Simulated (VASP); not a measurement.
# TlS (Pm-3m) in VASP: notebook

TlS is run at these levels: r2SCAN; tasks: single point.

All numbers are computed with VASP 6.6.1; they aren't measurements. Logs are shortened: lines on timing, memory, paths and dates and some standing lists are left out, and cuts for length are marked.

## 1. The cell of the first run

It takes space group Pm-3m (No. 221, cubic). Conventional cell: a = 3.619 Å, b = 3.619 Å, c = 3.619 Å, α = 90.00°, β = 90.00°, γ = 90.00°. Within 4.1 Å of Tl (site symmetry m-3m) lie 8 S at 3.13 Å and 6 Tl at 3.62 Å. Within 4.1 Å of S (site symmetry m-3m) lie 8 Tl at 3.13 Å and 6 S at 3.62 Å.

## 2. Single point, r2SCAN

File POSCAR:

```
TlS
1.0
    3.6194478463      0.0000000000      0.0000000000
    0.0000000000      3.6194478463      0.0000000000
    0.0000000000      0.0000000000      3.6194478463
Tl S
1 1
Direct
    0.5000000000      0.5000000000      0.5000000000
    0.0000000000      0.0000000000      0.0000000000
```

File INCAR.step1:

```
ALGO = Normal
EDIFF = 1E-4
ENCUT = 520
GGA = PE
ISMEAR = 0
LASPH = True
LCHARG = False
LREAL = False
LWAVE = True
NBANDS = 16
NELM = 80
PREC = Accurate
SIGMA = 0.1
```

File INCAR.step2:

```
ALGO = Normal
EDIFF = 1E-6
ENCUT = 520
ISIF = 2
ISMEAR = 0
ISTART = 1
LASPH = True
LCHARG = True
LELF = True
LMIXTAU = True
LREAL = False
LVHAR = True
LWAVE = False
METAGGA = R2SCAN
NBANDS = 16
NELM = 80
PREC = Accurate
SIGMA = 0.1
```

File KPOINTS:

```
k-points
0
Gamma
  7 7 7
```

Potentials or basis: VASP PAW PBE potentials, release 64 (Tl_d, S).

Launch:

```console
> cat potpaw_PBE.64/Tl_d/POTCAR potpaw_PBE.64/S/POTCAR > POTCAR
> cp INCAR.step1 INCAR
> mpirun -np 1 vasp_std > vasp.out
> cp INCAR.step2 INCAR
> mpirun -np 1 vasp_std > vasp.out
```

OUTCAR:

```text
EDIFF = 1E-6
   ENCUT = 520
   ISIF = 2
   ISMEAR = 0
   ISTART = 1
   LASPH = True
   LREAL = False
   METAGGA = R2SCAN
   NELM = 80
   PREC = Accurate

 ion  position               nearest neighbor table
   1  0.500  0.500  0.500-   2 3.13   2 3.13   2 3.13   2 3.13   2 3.13   2 3.13   2 3.13   2 3.13

   2  0.000  0.000  0.000-   1 3.13   1 3.13   1 3.13   1 3.13   1 3.13   1 3.13   1 3.13   1 3.13

  LATTYP: Found a simple cubic cell.
 ALAT       =     3.6194478463

  Lattice vectors:

 A1 = (   3.6194478463,   0.0000000000,   0.0000000000)
 A2 = (   0.0000000000,   3.6194478463,   0.0000000000)
 A3 = (   0.0000000000,   0.0000000000,   3.6194478463)

Analysis of symmetry for initial positions (statically):
=====================================================================
 Subroutine PRICEL returns:
 Original cell was already a primitive cell.

 Routine SETGRP: Setting up the symmetry group for a
 simple cubic supercell.

 Subroutine GETGRP returns: Found 48 space group operations
 (whereof 48 operations were pure point group operations)
 out of a pool of 48 trial point group operations.

The static configuration has the point symmetry O_h .

Analysis of symmetry for dynamics (positions and initial velocities):
=====================================================================
 Subroutine PRICEL returns:
 Original cell was already a primitive cell.

 Routine SETGRP: Setting up the symmetry group for a
 simple cubic supercell.

 Subroutine GETGRP returns: Found 48 space group operations
 (whereof 48 operations were pure point group operations)
 out of a pool of 48 trial point group operations.

The dynamic configuration has the point symmetry O_h .

 Subroutine INISYM returns: Found 48 space group operations
 (whereof 48 operations are pure point group operations),
 and found     1 'primitive' translations

----------------------------------------------------------------------------------------

                                     Primitive cell

  volume of cell :      47.4162

  direct lattice vectors                    reciprocal lattice vectors
     3.619447846  0.000000000  0.000000000     0.276285235  0.000000000  0.000000000
     0.000000000  3.619447846  0.000000000     0.000000000  0.276285235  0.000000000
     0.000000000  0.000000000  3.619447846     0.000000000  0.000000000  0.276285235

  length of vectors
     3.619447846  3.619447846  3.619447846     0.276285235  0.276285235  0.276285235

  position of ions in fractional coordinates (direct lattice)
[... 74 lines left out ...]
   EDIFF  = 0.1E-05   stopping-criterion for ELM
   LREAL  =      F    real-space projection
   EDIFFG = 0.1E-04   stopping-criterion for IOM
   NSW    =      0    number of steps for IOM
   IBRION =     -1    ionic relax: 0-MD 1-quasi-New 2-CG
   NFREE  =      0    steps in history (QN), initial steepest desc. (CG)
   ISIF   =      2    stress and relaxation
   ISYM   =      2    0-nonsym 1-usesym 2-fastsym
   POTIM  = 0.5000    time-step for ionic-motion
   TEBEG  =    0.0;   TEEND  =   0.0 temperature during run
   PSTRESS=    0.0 pullay stress
   NELECT =      19.0000    total number of electrons
   NUPDOWN=      -1.0000    fix difference up-down
   EMIN   =  10.00;   EMAX   =-10.00  energy-range for DOS
   EFERMI =   0.00;   METHOD = LEGACY
   ISMEAR =     0;   SIGMA  =   0.10  broadening in eV -4-tet -1-fermi 0-gaus
   EFERMI_NEDOS =   21; number of points for ismear=-14 and -15
   IALGO  =     38    algorithm
   IMIX   =      4    mixing-type and parameters
     AMIX     =   0.40;   BMIX     =  1.00
     AMIX_MAG =   1.60;   BMIX_MAG =  1.00
  volume/ion in A,a.u.               =      23.71       159.99
  Fermi-wavevector in a.u.,A,eV,Ry     =   1.206935  2.280776 19.819483  1.456691
  Thomas-Fermi vector in A             =   2.342587
   LORBIT       =      0    0 simple, 1 ext, 2 COOP (PROOUT), +10 PAW based schemes
   METAGGA = R2SCAN    functional components
   LHFCALC =     F    Hartree Fock is set to
   AEXX    =    0.0000 exact exchange contribution
   IVDW    =     0    specifies the selected vdW correction
   LEPSILON=     F    determine dielectric tensor
   LRPA    =     F    only Hartree local field effects (RPA)
 non-spin polarized calculation
 Gauss-broadening in eV      SIGMA  =   0.10
  energy-cutoff  :      520.00
  volume of cell :       47.42
 maximum number of plane-waves:      1309
 NGX is ok and might be reduce to    28
   NGX = 13   NGY = 13   NGZ = 13

 number of electron      18.9999993 magnetization

 Free energy of the ion-electron system (eV)
  ---------------------------------------------------
  ext. energy  EPLUGINS =         0.00000000
  ---------------------------------------------------
  free energy    TOTEN  =       -61.25839913 eV

  energy without entropy =      -61.25203082  energy(sigma->0) =      -61.25521497

 E-fermi :   4.8942     XC(G=0): -10.7074

 val. band max:        4.8602029469   @ k =   0.4286   0.4286   0.0000
 cond. band min:       4.9509833078   @ k =   0.2857   0.0000   0.0000
 fundamental gap:      0.0907803609
 Fermi energy:         4.8942103490

 k-point     1 :       0.0000    0.0000    0.0000
  band No.  band energies     occupation
      1      -8.1790      2.00000
      2      -6.2203      2.00000
      3      -6.2203      2.00000
      4      -5.8322      2.00000
      5      -5.8322      2.00000
      6      -5.8322      2.00000
[... 357 lines left out ...]
      3      -6.1500      2.00000
      4      -5.7990      2.00000
      5      -5.7317      2.00000
      6      -5.7317      2.00000
[... 8 lines left out ...]
     15      19.9496      0.00000
     16      19.9496      0.00000

------------------------ aborting loop because EDIFF is reached ----------------------------------------

  FORCE on cell =-STRESS in cart. coord.  units (eV):
  Direction    XX          YY          ZZ          XY          YZ          ZX
  --------------------------------------------------------------------------------------
  -------------------------------------------------------------------------------------
  Total       -0.6134784     -0.6134784     -0.6134784     -0.0000000     -0.0000000      0.0000000
  in kB      -20.7292165    -20.7292165    -20.7292165     -0.0000000     -0.0000000      0.0000000
  external PRESSURE =     -20.7292165 kB  Pullay stress =       0.0000000 kB

 VOLUME and BASIS-vectors are now :
 -----------------------------------------------------------------------------
  energy-cutoff  :      520.00
  volume of cell :       47.42
      direct lattice vectors                 reciprocal lattice vectors
     3.619447846  0.000000000  0.000000000     0.276285235  0.000000000  0.000000000
     0.000000000  3.619447846  0.000000000     0.000000000  0.276285235  0.000000000
     0.000000000  0.000000000  3.619447846     0.000000000  0.000000000  0.276285235

 POSITION                                       TOTAL-FORCE (eV/Angst)
 -----------------------------------------------------------------------------------
      1.80972      1.80972      1.80972         0.000000      0.000000      0.000000
      0.00000      0.00000      0.00000         0.000000      0.000000      0.000000
 -----------------------------------------------------------------------------------
    total drift:                                0.000000      0.000000      0.000000

  FREE ENERGIE OF THE ION-ELECTRON SYSTEM (eV)
  ---------------------------------------------------
  free  energy   TOTEN  =       -61.2583991321 eV

  energy  without entropy=      -61.2520308178  energy(sigma->0) =      -61.25521497
```

Wall time 66 s (1 thread of Intel Xeon 8259CL, shared host); peak memory 0.17 GiB.

Results:

* Free energy: -61.2584 eV
* Pressure: -2.1 GPa
* Band gap on the k mesh: zero (an odd number of electrons rules out a gap without spin polarisation)

Caveat: the PAW data sets were made with another functional, which shifts forces and pressure a little; spin-orbit coupling is left out, which moves the levels of the heavy elements.

## 3. Single point, r2SCAN

This run uses another cell than the first one, of 24.17 Å³/atom.

File POSCAR:

```
TlS
1.0
    3.6429514130      0.0000000000      0.0000000000
    0.0000000000      3.6429514130      0.0000000000
    0.0000000000      0.0000000000      3.6429514130
Tl S
1 1
Direct
    0.5000000000      0.5000000000      0.5000000000
    0.0000000000      0.0000000000      0.0000000000
```

File INCAR.step1:

```
ALGO = Normal
EDIFF = 1E-4
ENCUT = 520
GGA = PE
ISMEAR = 0
LASPH = T
LCHARG = F
LREAL = F
LWAVE = T
NBANDS = 16
NELM = 60
PREC = Accurate
SIGMA = 0.1
```

File INCAR.step2:

```
ALGO = Normal
EDIFF = 1E-6
ENCUT = 520
ISIF = 2
ISMEAR = 0
ISTART = 1
LASPH = T
LCHARG = T
LELF = T
LMIXTAU = T
LREAL = F
LVHAR = T
LWAVE = F
METAGGA = R2SCAN
NBANDS = 16
NELM = 60
PREC = Accurate
SIGMA = 0.1
```

KPOINTS is that of step 2.

Potentials or basis: VASP PAW PBE potentials, release 64 (Tl_d, S).

Launch:

```console
> cat potpaw_PBE.64/Tl_d/POTCAR potpaw_PBE.64/S/POTCAR > POTCAR
> cp INCAR.step1 INCAR
> mpirun -np 1 vasp_std > vasp.out
> cp INCAR.step2 INCAR
> mpirun -np 1 vasp_std > vasp.out
```

It took 58 s on 1 thread of Intel Xeon 8259CL, shared host; peak memory 0.17 GiB.

Results (log left out):

| Quantity | Value |
| --- | --- |
| Free energy | -61.2446 eV |
| Pressure | -2.8 GPa |
| Band gap on the k mesh | zero (an odd number of electrons rules out a gap without spin polarisation) |

Levels at points of the mesh, in eV from the Fermi level:
```csv
k point,band 6,band 7,band 8,band 9,band 10,band 11,band 12,band 13
"(0.00, 0.00, 0.00)",-10.71,-4.11,-1.04,-1.04,-1.04,7.38,7.38,9.44
```

Caveat: the PAW data sets were made with another functional, which shifts forces and pressure a little; spin-orbit coupling is left out, which moves the levels of the heavy elements.

## 4. Single point, r2SCAN

This run uses another cell than the first one, of 24.64 Å³/atom.

File POSCAR:

```
TlS
1.0
    3.6661555508      0.0000000000      0.0000000000
    0.0000000000      3.6661555508      0.0000000000
    0.0000000000      0.0000000000      3.6661555508
Tl S
1 1
Direct
    0.5000000000      0.5000000000      0.5000000000
    0.0000000000      0.0000000000      0.0000000000
```

File INCAR.step1:

```
  PREC = Accurate
  ENCUT = 520
  ISMEAR = 0
  SIGMA = 0.1
  LREAL = F
  LASPH = T
  NELM = 80
  NBANDS = 16
  GGA = PE
  ALGO = Normal
  EDIFF = 1E-4
  LWAVE = T
  LCHARG = F
```

File INCAR.step2:

```
  PREC = Accurate
  ENCUT = 520
  EDIFF = 1E-7
  ISMEAR = 0
  SIGMA = 0.1
  LREAL = F
  LASPH = T
  NELM = 80
  ALGO = Normal
  ISIF = 2
  LWAVE = F
  LCHARG = T
  METAGGA = R2SCAN
  LMIXTAU = T
  LELF = T
  LVHAR = T
  NBANDS = 16
  ISTART = 1
```

File KPOINTS:

```
Automatic mesh
0
Gamma
  7 7 7
```

Launch:

```console
> cat potpaw_PBE.64/Tl_d/POTCAR potpaw_PBE.64/S/POTCAR > POTCAR
> cp INCAR.step1 INCAR
> mpirun -np 1 vasp_std > vasp.out
> cp INCAR.step2 INCAR
> mpirun -np 1 vasp_std > vasp.out
```

Wall time 92 s (1 thread of Intel Xeon 8259CL, shared host); peak memory 0.17 GiB.

It converged, with:

```yaml
Free_energy: -61.2267 eV
Pressure: -3.5 GPa
Band_gap_on_the_k_mesh: zero (an odd number of electrons rules out a gap without spin polarisation)
```

Levels at points of the mesh, in eV from the Fermi level:
```
           k point  band 6  band 7  band 8  band 9  band 10  band 11  band 12  band 13
(0.00, 0.00, 0.00)  -10.70   -4.15   -1.00   -1.00    -1.00     7.39     7.39     9.30
```

Caveat: the cell stands under tension; the PAW data sets were made with another functional, which shifts forces and pressure a little; spin-orbit coupling is left out, which moves the levels of the heavy elements.

## 5. Overview

| cell | gap on the mesh (eV) | pressure (GPa) |
| --- | --- | --- |
| a = 3.619 Å, 2 atoms | none | -2.1 |
| a = 3.643 Å, 2 atoms | none | -2.8 |
| a = 3.666 Å, 2 atoms | none | -3.5 |

Alike in all rows: task single point; level r2SCAN; potentials or basis VASP PAW PBE potentials, release 64 (Tl_d, S); no spin polarisation; k mesh 7 × 7 × 7; cutoff (eV) 520; smearing gaussian 0.1 eV.

Caveats: the PAW data sets were made with another functional, which shifts forces and pressure a little; spin-orbit coupling is left out, which moves the levels of the heavy elements; the cell stands under tension (at least some runs).

Total energies depend on the potentials used, so only differences within one code and one set of settings carry meaning.
